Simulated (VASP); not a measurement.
# K2LiAlF6 (Fm-3m) in VASP: further runs

The runs below take K2LiAlF6 through single point, with r2SCAN.

Everything below comes from runs of VASP 6.6.1. Logs are shortened: lines on timing, memory, paths and dates and some standing lists are left out, and cuts for length are marked.

## (1) The cell of the first run

It takes space group Fm-3m (No. 225, cubic). Conventional cell: a = 7.655 Å, b = 7.655 Å, c = 7.655 Å, α = 90.00°, β = 90.00°, γ = 90.00°. K (site symmetry -43m) has 12 F at 2.71 Å and 4 Li at 3.31 Å and 4 Al at 3.31 Å within 3.6 Å. Within 2.7 Å of Li (site symmetry m-3m) lie 6 F at 2.02 Å. Al (site symmetry m-3m) has 6 F at 1.81 Å within 2.4 Å. Within 2.4 Å of F (site symmetry 4mm) lie 1 Al at 1.81 Å and 1 Li at 2.02 Å.

## (2) Single point, r2SCAN

Contents of POSCAR:

```
K2LiAlF6
1.0
    0.0000000000      3.8276545000      3.8276545000
    3.8276545000      0.0000000000      3.8276545000
    3.8276545000      3.8276545000      0.0000000000
K Li Al F
2 1 1 6
Direct
    0.2500000000      0.2500000000      0.2500000000
    0.7500000000      0.7500000000      0.7500000000
    0.5000000000      0.5000000000      0.5000000000
    0.0000000000      0.0000000000      0.0000000000
    0.7640084333      0.2359915667      0.2359915667
    0.2359915667      0.7640084333      0.2359915667
    0.2359915667      0.7640084333      0.7640084333
    0.7640084333      0.2359915667      0.7640084333
    0.2359915667      0.2359915667      0.7640084333
    0.7640084333      0.7640084333      0.2359915667
```

Contents of INCAR.step1:

```
SYSTEM = K2LiAlF6
PREC = Accurate ; ENCUT = 520
ISMEAR = -1 ; SIGMA = 0.02
LREAL = .False. ; LASPH = .True.
NELM = 80 ; NBANDS = 44
GGA = PE ; ALGO = Normal
EDIFF = 1E-4 ; LWAVE = .True.
LCHARG = .False.
```

Contents of INCAR.step2:

```
SYSTEM = K2LiAlF6
PREC = Accurate ; ENCUT = 520
EDIFF = 1E-6 ; ISMEAR = -1
SIGMA = 0.02 ; LREAL = .False.
LASPH = .True. ; NELM = 80
ALGO = Normal ; ISIF = 2
LWAVE = .False. ; LCHARG = .False.
METAGGA = R2SCAN ; LMIXTAU = .True.
NBANDS = 44 ; ISTART = 1
```

Contents of KPOINTS:

```
regular mesh
0
Gamma
  6 6 6
  0 0 0
```

Potentials or basis: VASP PAW PBE potentials, release 64 (K_sv, Li_sv, Al, F).

Command:

```console
> cat potpaw_PBE.64/K_sv/POTCAR potpaw_PBE.64/Li_sv/POTCAR potpaw_PBE.64/Al/POTCAR potpaw_PBE.64/F/POTCAR > POTCAR
> cp INCAR.step1 INCAR
> mpirun -np 1 vasp_std > vasp.out
> cp INCAR.step2 INCAR
> mpirun -np 1 vasp_std > vasp.out
```

OUTCAR:

```text
SYSTEM = K2LiAlF6
   PREC = Accurate
   ENCUT = 520
   EDIFF = 1E-6
   ISMEAR = -1
   LREAL = .False.
   LASPH = .True.
   NELM = 80
   ISIF = 2
   METAGGA = R2SCAN
   ISTART = 1

 ion  position               nearest neighbor table
   1  0.250  0.250  0.250-   5 2.71   8 2.71  10 2.71   6 2.71   7 2.71  10 2.71   7 2.71   8 2.71
                             9 2.71   5 2.71   6 2.71   9 2.71   4 3.31   4 3.31   4 3.31   4 3.31
   2  0.750  0.750  0.750-   7 2.71   8 2.71  10 2.71   5 2.71   6 2.71  10 2.71   5 2.71   8 2.71
                             9 2.71   6 2.71   7 2.71   9 2.71   4 3.31   4 3.31   4 3.31   4 3.31
   3  0.500  0.500  0.500-   5 2.02   6 2.02   7 2.02   8 2.02   9 2.02  10 2.02
   4  0.000  0.000  0.000-   5 1.81   6 1.81   7 1.81   8 1.81   9 1.81  10 1.81   1 3.31   2 3.31
                             2 3.31   2 3.31   2 3.31   1 3.31   1 3.31   1 3.31
   5  0.764  0.236  0.236-   4 1.81   3 2.02   1 2.71   2 2.71   2 2.71   1 2.71
   6  0.236  0.764  0.236-   4 1.81   3 2.02   1 2.71   2 2.71   2 2.71   1 2.71
   7  0.236  0.764  0.764-   4 1.81   3 2.02   2 2.71   2 2.71   1 2.71   1 2.71
   8  0.764  0.236  0.764-   4 1.81   3 2.02   2 2.71   2 2.71   1 2.71   1 2.71
   9  0.236  0.236  0.764-   4 1.81   3 2.02   1 2.71   2 2.71   2 2.71   1 2.71
  10  0.764  0.764  0.236-   4 1.81   3 2.02   2 2.71   2 2.71   1 2.71   1 2.71

  LATTYP: Found a face centered cubic cell.
 ALAT       =     7.6553090000

  Lattice vectors:

 A1 = (   0.0000000000,   3.8276545000,   3.8276545000)
 A2 = (   3.8276545000,   0.0000000000,   3.8276545000)
 A3 = (   3.8276545000,   3.8276545000,   0.0000000000)

Analysis of symmetry for initial positions (statically):
=====================================================================
 Subroutine PRICEL returns:
 Original cell was already a primitive cell.

 Routine SETGRP: Setting up the symmetry group for a
 face centered cubic supercell.

 Subroutine GETGRP returns: Found 48 space group operations
 (whereof 48 operations were pure point group operations)
 out of a pool of 48 trial point group operations.

The static configuration has the point symmetry O_h .

Analysis of symmetry for dynamics (positions and initial velocities):
=====================================================================
 Subroutine PRICEL returns:
 Original cell was already a primitive cell.

 Routine SETGRP: Setting up the symmetry group for a
 face centered cubic supercell.

 Subroutine GETGRP returns: Found 48 space group operations
 (whereof 48 operations were pure point group operations)
 out of a pool of 48 trial point group operations.

The dynamic configuration has the point symmetry O_h .

 Subroutine INISYM returns: Found 48 space group operations
 (whereof 48 operations are pure point group operations),
 and found     1 'primitive' translations

----------------------------------------------------------------------------------------

                                     Primitive cell

  volume of cell :     112.1575

  direct lattice vectors                    reciprocal lattice vectors
     0.000000000  3.827654500  3.827654500    -0.130628300  0.130628300  0.130628300
     3.827654500  0.000000000  3.827654500     0.130628300 -0.130628300  0.130628300
     3.827654500  3.827654500  0.000000000     0.130628300  0.130628300 -0.130628300

  length of vectors
     5.413120906  5.413120906  5.413120906     0.226254852  0.226254852  0.226254852

  position of ions in fractional coordinates (direct lattice)
     0.250000000  0.250000000  0.250000000
     0.750000000  0.750000000  0.750000000
     0.500000000  0.500000000  0.500000000
     0.000000000  0.000000000  0.000000000
     0.764008433  0.235991567  0.235991567
     0.235991567  0.764008433  0.235991567
     0.235991567  0.764008433  0.764008433
     0.764008433  0.235991567  0.764008433
     0.235991567  0.235991567  0.764008433
     0.764008433  0.764008433  0.235991567

  ion indices of the primitive-cell ions
   primitive index   ion index
                 1           1
                 2           2
                 3           3
                 4           4
                 5           5
                 6           6
                 7           7
                 8           8
                 9           9
                10          10

----------------------------------------------------------------------------------------

 KPOINTS: regular mesh

Automatic generation of k-mesh.
 Grid dimensions read from file:
 generate k-points for:    6    6    6

 Generating k-lattice:

  Cartesian coordinates                     Fractional coordinates (reciprocal lattice)
    -0.021771383  0.021771383  0.021771383     0.166666667  0.000000000  0.000000000
     0.021771383 -0.021771383  0.021771383     0.000000000  0.166666667  0.000000000
     0.021771383  0.021771383 -0.021771383     0.000000000  0.000000000  0.166666667

  Length of vectors
     0.037709142  0.037709142  0.037709142

  Shift w.r.t. Gamma in fractional coordinates (k-lattice)
     0.000000000  0.000000000  0.000000000

 Subroutine IBZKPT returns following result:
 ===========================================

 Found     16 irreducible k-points:

 Following reciprocal coordinates:
            Coordinates               Weight
  0.000000  0.000000  0.000000      1.000000
  0.166667  0.000000  0.000000      8.000000
  0.333333  0.000000  0.000000      8.000000
  0.500000  0.000000  0.000000      4.000000
  0.166667  0.166667  0.000000      6.000000
  0.333333  0.166667  0.000000     24.000000
[... 8 lines left out ...]
 -0.333333  0.333333  0.166667     24.000000
 -0.333333  0.500000  0.166667     12.000000
   k-points           NKPTS =     16   k-points in BZ     NKDIM =     16   number of bands    NBANDS=     44
   number of dos      NEDOS =    301   number of ions     NIONS =     10
   total plane-waves  NPLWV =  64000
   dimension x,y,z NGX =    40 NGY =   40 NGZ =   40
   dimension x,y,z NGXF=    80 NGYF=   80 NGZF=   80
   ions per type =               2   1   1   6
   NGX,Y,Z   is equivalent  to a cutoff of  12.28, 12.28, 12.28 a.u.
   NGXF,Y,Z  is equivalent  to a cutoff of  24.57, 24.57, 24.57 a.u.
 SYSTEM =  K2LiAlF6
   PREC   = accura    normal or accurate (medium, high low for compatibility)
   ISTART =      1    job   : 0-new  1-cont  2-samecut
   ICHARG =      0    charge: 1-file 2-atom 10-const
   ISPIN  =      1    spin polarized calculation?
   LNONCOLLINEAR =      F non collinear calculations
   LSORBIT =      F    spin-orbit coupling
   LASPH  =      T    aspherical Exc in radial PAW
   ENCUT  =  520.0 eV  38.22 Ry    6.18 a.u.  10.06 10.06 10.06*2*pi/ulx,y,z
   NELM   =     80;   NELMIN=  2; NELMDL=  0     # of ELM steps
   EDIFF  = 0.1E-05   stopping-criterion for ELM
   LREAL  =      F    real-space projection
   EDIFFG = 0.1E-04   stopping-criterion for IOM
   NSW    =      0    number of steps for IOM
   IBRION =     -1    ionic relax: 0-MD 1-quasi-New 2-CG
   NFREE  =      0    steps in history (QN), initial steepest desc. (CG)
   ISIF   =      2    stress and relaxation
   ISYM   =      2    0-nonsym 1-usesym 2-fastsym
   POTIM  = 0.5000    time-step for ionic-motion
   TEBEG  =    0.0;   TEEND  =   0.0 temperature during run
   PSTRESS=    0.0 pullay stress
   NELECT =      66.0000    total number of electrons
   NUPDOWN=      -1.0000    fix difference up-down
   EMIN   =  10.00;   EMAX   =-10.00  energy-range for DOS
   EFERMI =   0.00;   METHOD = LEGACY
   ISMEAR =    -1;   SIGMA  =   0.02  broadening in eV -4-tet -1-fermi 0-gaus
   EFERMI_NEDOS =   21; number of points for ismear=-14 and -15
   IALGO  =     38    algorithm
   IMIX   =      4    mixing-type and parameters
     AMIX     =   0.40;   BMIX     =  1.00
     AMIX_MAG =   1.60;   BMIX_MAG =  1.00
  volume/ion in A,a.u.               =      11.22        75.69
  Fermi-wavevector in a.u.,A,eV,Ry     =   1.371871  2.592461 25.606590  1.882031
  Thomas-Fermi vector in A             =   2.497529
   LORBIT       =      0    0 simple, 1 ext, 2 COOP (PROOUT), +10 PAW based schemes
   METAGGA = R2SCAN    functional components
   LHFCALC =     F    Hartree Fock is set to
   AEXX    =    0.0000 exact exchange contribution
   IVDW    =     0    specifies the selected vdW correction
   LEPSILON=     F    determine dielectric tensor
   LRPA    =     F    only Hartree local field effects (RPA)
 non-spin polarized calculation
  energy-cutoff  :      520.00
  volume of cell :      112.16
 maximum number of plane-waves:      3042
   NGX = 21   NGY = 21   NGZ = 21

 number of electron      65.9999978 magnetization

 Free energy of the ion-electron system (eV)
  ---------------------------------------------------
  ext. energy  EPLUGINS =         0.00000000
  ---------------------------------------------------
  free energy    TOTEN  =       -74.66332434 eV

  energy without entropy =      -74.66332434  energy(sigma->0) =      -74.66332434

 E-fermi :  -0.9030     XC(G=0): -10.6705

 val. band max:       -1.4696529458   @ k =   0.0000   0.0000   0.0000
 cond. band min:       7.9492761648   @ k =   0.0000   0.0000   0.0000
 fundamental gap:      9.4189291106
 Fermi energy:        -0.9029899685

 k-point     1 :       0.0000    0.0000    0.0000
  band No.  band energies     occupation
      1     -43.6783      2.00000
      2     -27.7254      2.00000
      3     -27.5984      2.00000
      4     -23.3730      2.00000
      5     -22.6964      2.00000
      6     -22.6964      2.00000
[... 36 lines left out ...]
     43      14.0251      0.00000
     44      14.2380      0.00000

 k-point     2 :       0.1667    0.0000    0.0000
  band No.  band energies     occupation
      1     -43.6783      2.00000
      2     -27.7131      2.00000
      3     -27.6032      2.00000
      4     -23.3677      2.00000
      5     -22.7298      2.00000
      6     -22.6825      2.00000
[... 650 lines left out ...]
 k-point    16 :      -0.3333    0.5000    0.1667
  band No.  band energies     occupation
      1     -43.6783      2.00000
      2     -27.6514      2.00000
      3     -27.6312      2.00000
      4     -23.3288      2.00000
      5     -22.7616      2.00000
      6     -22.7136      2.00000
[... 36 lines left out ...]
     43      13.0476      0.00000
     44      13.1321      0.00000

------------------------ aborting loop because EDIFF is reached ----------------------------------------

  FORCE on cell =-STRESS in cart. coord.  units (eV):
  Direction    XX          YY          ZZ          XY          YZ          ZX
  --------------------------------------------------------------------------------------
  -------------------------------------------------------------------------------------
  Total        2.8428467      2.8428467      2.8428467      0.0000000      0.0000000      0.0000000
  in kB       40.6102660     40.6102660     40.6102660      0.0000000      0.0000000      0.0000000
  external PRESSURE =      40.6102660 kB  Pullay stress =       0.0000000 kB

 VOLUME and BASIS-vectors are now :
 -----------------------------------------------------------------------------
  energy-cutoff  :      520.00
  volume of cell :      112.16
      direct lattice vectors                 reciprocal lattice vectors
     0.000000000  3.827654500  3.827654500    -0.130628300  0.130628300  0.130628300
     3.827654500  0.000000000  3.827654500     0.130628300 -0.130628300  0.130628300
     3.827654500  3.827654500  0.000000000     0.130628300  0.130628300 -0.130628300

 POSITION                                       TOTAL-FORCE (eV/Angst)
 -----------------------------------------------------------------------------------
      1.91383      1.91383      1.91383         0.000000     -0.000000      0.000000
      5.74148      5.74148      5.74148        -0.000000     -0.000000      0.000000
      3.82765      3.82765      3.82765         0.000000     -0.000000      0.000000
      0.00000      0.00000      0.00000         0.000000     -0.000000      0.000000
      1.80659      3.82765      3.82765         0.037075     -0.000000      0.000000
      3.82765      1.80659      3.82765         0.000000      0.037075      0.000000
      5.84872      3.82765      3.82765        -0.037075     -0.000000      0.000000
      3.82765      5.84872      3.82765         0.000000     -0.037075      0.000000
      3.82765      3.82765      1.80659         0.000000     -0.000000      0.037075
      3.82765      3.82765      5.84872         0.000000     -0.000000     -0.037075
 -----------------------------------------------------------------------------------
    total drift:                                0.000000      0.000000     -0.000000

  FREE ENERGIE OF THE ION-ELECTRON SYSTEM (eV)
  ---------------------------------------------------
  free  energy   TOTEN  =       -74.6633243446 eV

  energy  without entropy=      -74.6633243446  energy(sigma->0) =      -74.66332434
```

It took 2.1 min on 1 thread of Intel Xeon 6975P-C (Granite Rapids), shared host; peak memory 0.29 GiB.

Results:

```yaml
Free_energy: -74.6633 eV
Largest_force: 0.037 eV/Å
Band_gap_on_the_k_mesh: 9.42 eV
```

Forces on the atoms (eV/Å):
```
K    0.000  0.000  0.000
K    0.000  0.000  0.000
Li   0.000  0.000  0.000
Al   0.000  0.000  0.000
F    0.037  0.000  0.000
F    0.000  0.037  0.000
F   -0.037  0.000  0.000
F    0.000 -0.037  0.000
F    0.000  0.000  0.037
F    0.000  0.000 -0.037
```

Levels at points of the mesh, in eV from the valence-band top:
| k point | band 31 | band 32 | band 33 | band 34 | band 35 | band 36 |
| --- | --- | --- | --- | --- | --- | --- |
| (0.00, 0.00, 0.00) | 0.00 | 0.00 | 0.00 | 9.42 | 11.19 | 11.19 |
| (0.50, 0.00, 0.00) | -0.30 | -0.30 | -0.25 | 11.36 | 11.99 | 12.69 |
| (0.50, 0.50, 0.00) | -0.68 | -0.68 | -0.02 | 11.90 | 12.36 | 12.59 |

Caveat: the cutoff is under 1.25 times the usual one of these potentials, so pressure, stress and relaxed cells hold a basis-set (Pulay) error; the PAW data sets were made with another functional, which shifts forces and pressure a little. r2SCAN opens gaps a little over a GGA but as a rule still falls short of measured ones.

## (3) Single point, r2SCAN

This run uses another cell than the first one, of 11.45 Å³/atom.

Contents of POSCAR:

```
K2LiAlF6
1.0
    0.0000000000      3.8546107000      3.8546107000
    3.8546107000      0.0000000000      3.8546107000
    3.8546107000      3.8546107000      0.0000000000
K Li Al F
2 1 1 6
Direct
    0.2500000000      0.2500000000      0.2500000000
    0.7500000000      0.7500000000      0.7500000000
    0.5000000000      0.5000000000      0.5000000000
    0.0000000000      0.0000000000      0.0000000000
    0.7650227805      0.2349772195      0.2349772195
    0.2349772195      0.7650227805      0.2349772195
    0.2349772195      0.7650227805      0.7650227805
    0.7650227805      0.2349772195      0.7650227805
    0.2349772195      0.2349772195      0.7650227805
    0.7650227805      0.7650227805      0.2349772195
```

Contents of INCAR.step1:

```
PREC = Accurate
ENCUT = 520
ISMEAR = -1
SIGMA = 0.02
LREAL = F
LASPH = T
NELM = 80
NBANDS = 44
GGA = PE
ALGO = Normal
EDIFF = 1E-4
LWAVE = T
LCHARG = F
```

Contents of INCAR.step2:

```
PREC = Accurate
ENCUT = 520
EDIFF = 1E-6
ISMEAR = -1
SIGMA = 0.02
LREAL = F
LASPH = T
NELM = 80
ALGO = Normal
ISIF = 2
LWAVE = F
LCHARG = F
METAGGA = R2SCAN
LMIXTAU = T
NBANDS = 44
ISTART = 1
```

Contents of KPOINTS:

```
Automatic mesh
0
Gamma
  6 6 6
```

Potentials or basis: VASP PAW PBE potentials, release 64 (K_sv, Li_sv, Al, F).

Command:

```console
> cat potpaw_PBE.64/K_sv/POTCAR potpaw_PBE.64/Li_sv/POTCAR potpaw_PBE.64/Al/POTCAR potpaw_PBE.64/F/POTCAR > POTCAR
> cp INCAR.step1 INCAR
> mpirun -np 1 vasp_std > vasp.out
> cp INCAR.step2 INCAR
> mpirun -np 1 vasp_std > vasp.out
```

It took 2.9 min on 1 thread of Intel Xeon 6975P-C (Granite Rapids), shared host; peak memory 0.32 GiB.

The run converged. Its results:

| Quantity | Value |
| --- | --- |
| Free energy | -74.7148 eV |
| Largest force | 0.038 eV/Å |
| Band gap on the k mesh | 9.24 eV |

Forces on the atoms (eV/Å):
```
K    0.000  0.000  0.000
K    0.000  0.000  0.000
Li   0.000  0.000  0.000
Al   0.000  0.000  0.000
F    0.038  0.000  0.000
F    0.000  0.038  0.000
F   -0.038  0.000  0.000
F    0.000 -0.038  0.000
F    0.000  0.000  0.038
F    0.000  0.000 -0.038
```

Levels at points of the mesh, in eV from the valence-band top:
| k point | band 29 | band 30 | band 31 | band 32 | band 33 | band 34 | band 35 | band 36 | band 37 | band 38 |
| --- | --- | --- | --- | --- | --- | --- | --- | --- | --- | --- |
| (0.00, 0.00, 0.00) | -0.41 | -0.41 | 0.00 | 0.00 | 0.00 | 9.24 | 11.16 | 11.16 | 11.71 | 11.71 |
| (0.50, 0.00, 0.00) | -0.49 | -0.49 | -0.29 | -0.29 | -0.24 | 11.19 | 11.79 | 12.59 | 12.59 | 12.88 |
| (0.50, 0.50, 0.00) | -0.67 | -0.67 | -0.66 | -0.66 | -0.02 | 11.75 | 12.30 | 12.46 | 12.76 | 13.09 |

Caveat: the cutoff is under 1.25 times the usual one of these potentials, so pressure, stress and relaxed cells hold a basis-set (Pulay) error; the PAW data sets were made with another functional, which shifts forces and pressure a little.

(Continued in part 2 of 2.)
